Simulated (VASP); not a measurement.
# MgCu2 (Fd-3m) in VASP: a series of runs

The runs below take MgCu2 through single point, relaxation of cell and atoms, with PBEsol.

Program: VASP 6.6.1. These are calculated values, not measurements. Logs are shortened: lines on timing, memory, paths and dates and some standing lists are left out, and cuts for length are marked.

## Step 1: The cell of the first run

Symmetry: Fd-3m, No. 227, cubic system. Conventional cell: a = 6.936 Å, b = 6.936 Å, c = 6.936 Å, α = 90.00°, β = 90.00°, γ = 90.00°. Within 3.8 Å of Mg (site symmetry -43m) lie 12 Cu at 2.88 Å and 4 Mg at 3.00 Å. Within 3.2 Å of Cu (site symmetry -3m) lie 6 Cu at 2.45 Å and 6 Mg at 2.88 Å.

## Step 2: Single point, PBEsol

Input file INCAR:

```
PREC = Accurate
ENCUT = 520
EDIFF = 1E-6
ISMEAR = -1
SIGMA = 0.15
LREAL = F
LASPH = T
NELM = 100
ALGO = Normal
ISIF = 2
LWAVE = F
LCHARG = T
GGA = PS
LELF = T
LVHAR = T
NBANDS = 33
```

Input file KPOINTS:

```
regular mesh
0
Gamma
  10 10 10
```

Input file POSCAR:

```
MgCu2
1.0
    0.0000000000      3.4678640197      3.4678640197
    3.4678640197      0.0000000000      3.4678640197
    3.4678640197      3.4678640197      0.0000000000
Mg Cu
2 4
Direct
    0.0000000000      0.0000000000      0.0000000000
    0.2500000000      0.2500000000      0.2500000000
    0.6250000000      0.6250000000      0.6250000000
    0.1250000000      0.6250000000      0.6250000000
    0.6250000000      0.6250000000      0.1250000000
    0.6250000000      0.1250000000      0.6250000000
```

Potentials or basis: VASP PAW PBE potentials, release 64 (Mg, Cu).

The run is started by

```console
$ cat potpaw_PBE.64/Mg/POTCAR potpaw_PBE.64/Cu/POTCAR > POTCAR
$ mpirun -np 1 vasp_std > vasp.out
```

OUTCAR:

```text
PREC = Accurate
   ENCUT = 520
   EDIFF = 1E-6
   ISMEAR = -1
   LREAL = F
   LASPH = T
   NELM = 100
   ISIF = 2
   GGA = PS

 ion  position               nearest neighbor table
   1  0.000  0.000  0.000-   3 2.88   5 2.88   6 2.88   3 2.88   4 2.88   5 2.88   3 2.88   4 2.88
                             6 2.88   4 2.88   5 2.88   6 2.88   2 3.00   2 3.00   2 3.00   2 3.00
   2  0.250  0.250  0.250-   4 2.88   5 2.88   6 2.88   3 2.88   4 2.88   6 2.88   3 2.88   4 2.88
                             5 2.88   3 2.88   5 2.88   6 2.88   1 3.00   1 3.00   1 3.00   1 3.00
   3  0.625  0.625  0.625-   4 2.45   5 2.45   6 2.45   5 2.45   6 2.45   4 2.45   1 2.88   2 2.88
                             1 2.88   2 2.88   1 2.88   2 2.88
   4  0.125  0.625  0.625-   3 2.45   5 2.45   6 2.45   3 2.45   5 2.45   6 2.45   2 2.88   1 2.88
                             1 2.88   2 2.88   2 2.88   1 2.88
   5  0.625  0.625  0.125-   3 2.45   3 2.45   4 2.45   6 2.45   6 2.45   4 2.45   1 2.88   2 2.88
                             1 2.88   2 2.88   1 2.88   2 2.88
   6  0.625  0.125  0.625-   3 2.45   5 2.45   3 2.45   4 2.45   5 2.45   4 2.45   2 2.88   1 2.88
                             2 2.88   2 2.88   1 2.88   1 2.88

  LATTYP: Found a face centered cubic cell.
 ALAT       =     6.9357280394

  Lattice vectors:

 A1 = (   0.0000000000,   3.4678640197,   3.4678640197)
 A2 = (   3.4678640197,   0.0000000000,   3.4678640197)
 A3 = (   3.4678640197,   3.4678640197,   0.0000000000)

Analysis of symmetry for initial positions (statically):
=====================================================================
 Subroutine PRICEL returns:
 Original cell was already a primitive cell.

 Routine SETGRP: Setting up the symmetry group for a
 face centered cubic supercell.

 Subroutine GETGRP returns: Found 48 space group operations
 (whereof 24 operations were pure point group operations)
 out of a pool of 48 trial point group operations.

The static configuration has the point symmetry T_d .
 The point group associated with its full space group is O_h .

Analysis of symmetry for dynamics (positions and initial velocities):
=====================================================================
 Subroutine PRICEL returns:
 Original cell was already a primitive cell.

 Routine SETGRP: Setting up the symmetry group for a
 face centered cubic supercell.

 Subroutine GETGRP returns: Found 48 space group operations
 (whereof 24 operations were pure point group operations)
 out of a pool of 48 trial point group operations.

The dynamic configuration has the point symmetry T_d .
 The point group associated with its full space group is O_h .
[... 111 lines left out ...]
   IBRION =     -1    ionic relax: 0-MD 1-quasi-New 2-CG
   NFREE  =      0    steps in history (QN), initial steepest desc. (CG)
   ISIF   =      2    stress and relaxation
   ISYM   =      2    0-nonsym 1-usesym 2-fastsym
   POTIM  = 0.5000    time-step for ionic-motion
   TEBEG  =    0.0;   TEEND  =   0.0 temperature during run
   PSTRESS=    0.0 pullay stress
   NELECT =      48.0000    total number of electrons
   NUPDOWN=      -1.0000    fix difference up-down
   EMIN   =  10.00;   EMAX   =-10.00  energy-range for DOS
   EFERMI =   0.00;   METHOD = LEGACY
   ISMEAR =    -1;   SIGMA  =   0.15  broadening in eV -4-tet -1-fermi 0-gaus
   EFERMI_NEDOS =   21; number of points for ismear=-14 and -15
   IALGO  =     38    algorithm
   IMIX   =      4    mixing-type and parameters
     AMIX     =   0.40;   BMIX     =  1.00
     AMIX_MAG =   1.60;   BMIX_MAG =  1.00
  volume/ion in A,a.u.               =      13.90        93.81
  Fermi-wavevector in a.u.,A,eV,Ry     =   1.361705  2.573250 25.228491  1.854242
  Thomas-Fermi vector in A             =   2.488258
   LORBIT       =      0    0 simple, 1 ext, 2 COOP (PROOUT), +10 PAW based schemes
   GGA     = PS    functional components
   LHFCALC =     F    Hartree Fock is set to
   AEXX    =    0.0000 exact exchange contribution
   IVDW    =     0    specifies the selected vdW correction
   LEPSILON=     F    determine dielectric tensor
   LRPA    =     F    only Hartree local field effects (RPA)
 non-spin polarized calculation
  energy-cutoff  :      520.00
  volume of cell :       83.41
 maximum number of plane-waves:      2272
   NGX = 19   NGY = 19   NGZ = 19

 number of electron      47.9999962 magnetization

 Free energy of the ion-electron system (eV)
  ---------------------------------------------------
  ext. energy  EPLUGINS =         0.00000000
  ---------------------------------------------------
  free energy    TOTEN  =       -21.57724690 eV

  energy without entropy =      -21.41537321  energy(sigma->0) =      -21.49631006

 E-fermi :   5.8268     XC(G=0): -11.3414

 val. band max:        5.8144082020   @ k =  -0.4000   0.2000   0.0000
 cond. band min:       5.8409467987   @ k =   0.4000   0.1000   0.0000
 fundamental gap:      0.0265385966
 Fermi energy:         5.8267735930

 k-point     1 :       0.0000    0.0000    0.0000
  band No.  band energies     occupation
      1      -2.9942      2.00000
      2       0.6794      2.00000
      3       1.4212      2.00000
      4       1.4212      2.00000
      5       1.4212      2.00000
      6       1.7715      2.00000
[... 853 lines left out ...]
     32      13.7300      0.00000
     33      14.3105      0.00000

 [... further k-points ...]

------------------------ aborting loop because EDIFF is reached ----------------------------------------

  FORCE on cell =-STRESS in cart. coord.  units (eV):
  Direction    XX          YY          ZZ          XY          YZ          ZX
  --------------------------------------------------------------------------------------
  -------------------------------------------------------------------------------------
  Total        0.0672217      0.0672217      0.0672217     -0.0000000      0.0000000     -0.0000000
  in kB        1.2912311      1.2912311      1.2912311     -0.0000000      0.0000000     -0.0000000
  external PRESSURE =       1.2912311 kB  Pullay stress =       0.0000000 kB

 VOLUME and BASIS-vectors are now :
 -----------------------------------------------------------------------------
  energy-cutoff  :      520.00
  volume of cell :       83.41
      direct lattice vectors                 reciprocal lattice vectors
     0.000000000  3.467864020  3.467864020    -0.144180971  0.144180971  0.144180971
     3.467864020  0.000000000  3.467864020     0.144180971 -0.144180971  0.144180971
     3.467864020  3.467864020  0.000000000     0.144180971  0.144180971 -0.144180971

 POSITION                                       TOTAL-FORCE (eV/Angst)
 -----------------------------------------------------------------------------------
      0.00000      0.00000      0.00000        -0.000000      0.000000     -0.000000
      1.73393      1.73393      1.73393         0.000000     -0.000000      0.000000
      4.33483      4.33483      4.33483        -0.000000     -0.000000      0.000000
      4.33483      2.60090      2.60090        -0.000000     -0.000000      0.000000
      2.60090      2.60090      4.33483        -0.000000     -0.000000      0.000000
      2.60090      4.33483      2.60090        -0.000000     -0.000000      0.000000
 -----------------------------------------------------------------------------------
    total drift:                                0.000000      0.000000      0.000000

  FREE ENERGIE OF THE ION-ELECTRON SYSTEM (eV)
  ---------------------------------------------------
  free  energy   TOTEN  =       -21.5772469027 eV

  energy  without entropy=      -21.4153732089  energy(sigma->0) =      -21.49631006
```

OSZICAR:

```text
N       E                     dE             d eps       ncg     rms          rms(c)
DAV:   1     0.362553529561E+03    0.36255E+03   -0.20520E+04  3126   0.212E+03
DAV:   2     0.520337378371E+01   -0.35735E+03   -0.34184E+03  3102   0.374E+02
DAV:   3    -0.263602659488E+02   -0.31564E+02   -0.28213E+02  3412   0.157E+02
DAV:   4    -0.270955645440E+02   -0.73530E+00   -0.73224E+00  3950   0.309E+01
DAV:   5    -0.271076395375E+02   -0.12075E-01   -0.12074E-01  4798   0.333E+00    0.215E+01
DAV:   6    -0.279495802143E+02   -0.84194E+00   -0.75324E+01  3618   0.189E+02    0.154E+01
DAV:   7    -0.217375155793E+02    0.62121E+01   -0.19863E+01  3748   0.905E+01    0.191E+00
DAV:   8    -0.217978558188E+02   -0.60340E-01   -0.27913E+00  4684   0.280E+01    0.387E+00
DAV:   9    -0.215780869898E+02    0.21977E+00   -0.64738E-01  3770   0.165E+01    0.450E-01
DAV:  10    -0.215779324375E+02    0.15455E-03   -0.33228E-02  4540   0.182E+00    0.173E-01
DAV:  11    -0.215773011259E+02    0.63131E-03   -0.29779E-03  4554   0.103E+00    0.534E-02
DAV:  12    -0.215772642394E+02    0.36886E-04   -0.35052E-04  4402   0.245E-01    0.329E-02
DAV:  13    -0.215772475023E+02    0.16737E-04   -0.34804E-05  4549   0.111E-01    0.622E-03
DAV:  14    -0.215772469027E+02    0.59963E-06   -0.68719E-06  3600   0.412E-02
   1 F= -.21577247E+02 E0= -.21496310E+02  d E =-.161874E+00
```

It took 56 s on 1 thread of Intel Xeon 6975P-C (Granite Rapids), shared host; peak memory 0.26 GiB.

Results:

- Free energy: -21.5772 eV
- Pressure: 0.1 GPa
- Band gap on the k mesh: zero (bands 24 and 25 overlap by 0.87 eV)

Levels at points of the mesh, in eV from the Fermi level:
```tsv
k point	band 20	band 21	band 22	band 23	band 24	band 25	band 26	band 27	band 28	band 29
(0.00, 0.00, 0.00)	-1.59	-1.59	-0.13	0.04	0.04	0.04	2.87	2.87	2.97	2.97
(0.50, 0.00, 0.00)	-2.32	-2.32	-1.59	-0.06	0.37	0.37	1.57	1.57	3.20	5.87
(0.50, 0.50, 0.00)	-2.37	-2.35	-2.35	-0.69	-0.69	-0.48	-0.48	7.00	7.00	7.84
```

Caveat: the PAW data sets were made with another functional, which shifts forces and pressure a little.

## Step 3: Relaxation of cell and atoms, PBEsol

Input file INCAR:

```
PREC = Accurate
ENCUT = 600
EDIFF = 1E-6
ISMEAR = -1
SIGMA = 0.15
LREAL = False
LASPH = True
NELM = 100
ALGO = Normal
ISIF = 3
LWAVE = False
LCHARG = False
GGA = PS
IBRION = 2
NSW = 80
EDIFFG = -0.001
```

KPOINTS is that of step 2.

Edit POSCAR of step 2 so:

```diff
@@ -2,5 +2,5 @@
 1.0
-    0.0000000000      3.4678640197      3.4678640197
-    3.4678640197      0.0000000000      3.4678640197
-    3.4678640197      3.4678640197      0.0000000000
+    0.0000000000      3.4677895458      3.4677895458
+    3.4677895458      0.0000000000      3.4677895458
+    3.4677895458      3.4677895458      0.0000000000
 Mg Cu
```

Potentials or basis: VASP PAW PBE potentials, release 64 (Mg, Cu).

The run is started by

```console
$ cat potpaw_PBE.64/Mg/POTCAR potpaw_PBE.64/Cu/POTCAR > POTCAR
$ mpirun -np 1 vasp_std > vasp.out
```

Wall time 1.7 min (1 thread of Intel Xeon 6975P-C (Granite Rapids), shared host); peak memory 0.31 GiB.

The run converged. Its results:

```
Free energy                           : -21.5783 eV
Relaxed volume                        : 13.96 Å³/atom
Relaxed cell                          : a = 4.911 Å, b = 4.911 Å, c = 4.911 Å, α = 60.00°, β = 60.00°, γ = 60.00°
Space group after relaxing (to 0.1 Å) : Fd-3m (No. 227)
Energy gained by relaxing             : 0.1 meV/atom
Ionic steps                           : 2
Pressure after relaxing               : 0.0 GPa
Band gap on the k mesh                : zero (bands 24 and 25 overlap by 0.87 eV)
```

The path:
```tsv
step	energy change (eV)	largest force (eV/Å)	pressure (GPa)	volume (Å³)
1	0.0000	0.0000	0.35	83.40
2	-0.0004	0.0000	0.01	83.78
```

Final structure:
```
CELL_PARAMETERS angstrom
0.00000 3.47294 3.47294
3.47294 0.00000 3.47294
3.47294 3.47294 0.00000
ATOMIC_POSITIONS crystal
Mg 0.00000 0.00000 0.00000
Mg 0.25000 0.25000 0.25000
Cu 0.62500 0.62500 0.62500
Cu 0.12500 0.62500 0.62500
Cu 0.62500 0.62500 0.12500
Cu 0.62500 0.12500 0.62500
```

Levels at points of the mesh, in eV from the Fermi level:
```
           k point  band 22  band 23  band 24  band 25  band 26  band 27
(0.00, 0.00, 0.00)    -0.13     0.05     0.05     0.05     2.86     2.86
(0.50, 0.00, 0.00)    -1.59    -0.06     0.37     0.37     1.56     1.56
(0.50, 0.50, 0.00)    -2.34    -0.69    -0.69    -0.48    -0.48     6.98
```

Caveat: the PAW data sets were made with another functional, which shifts forces and pressure a little. Zero-point motion and thermal expansion aren't in these numbers.
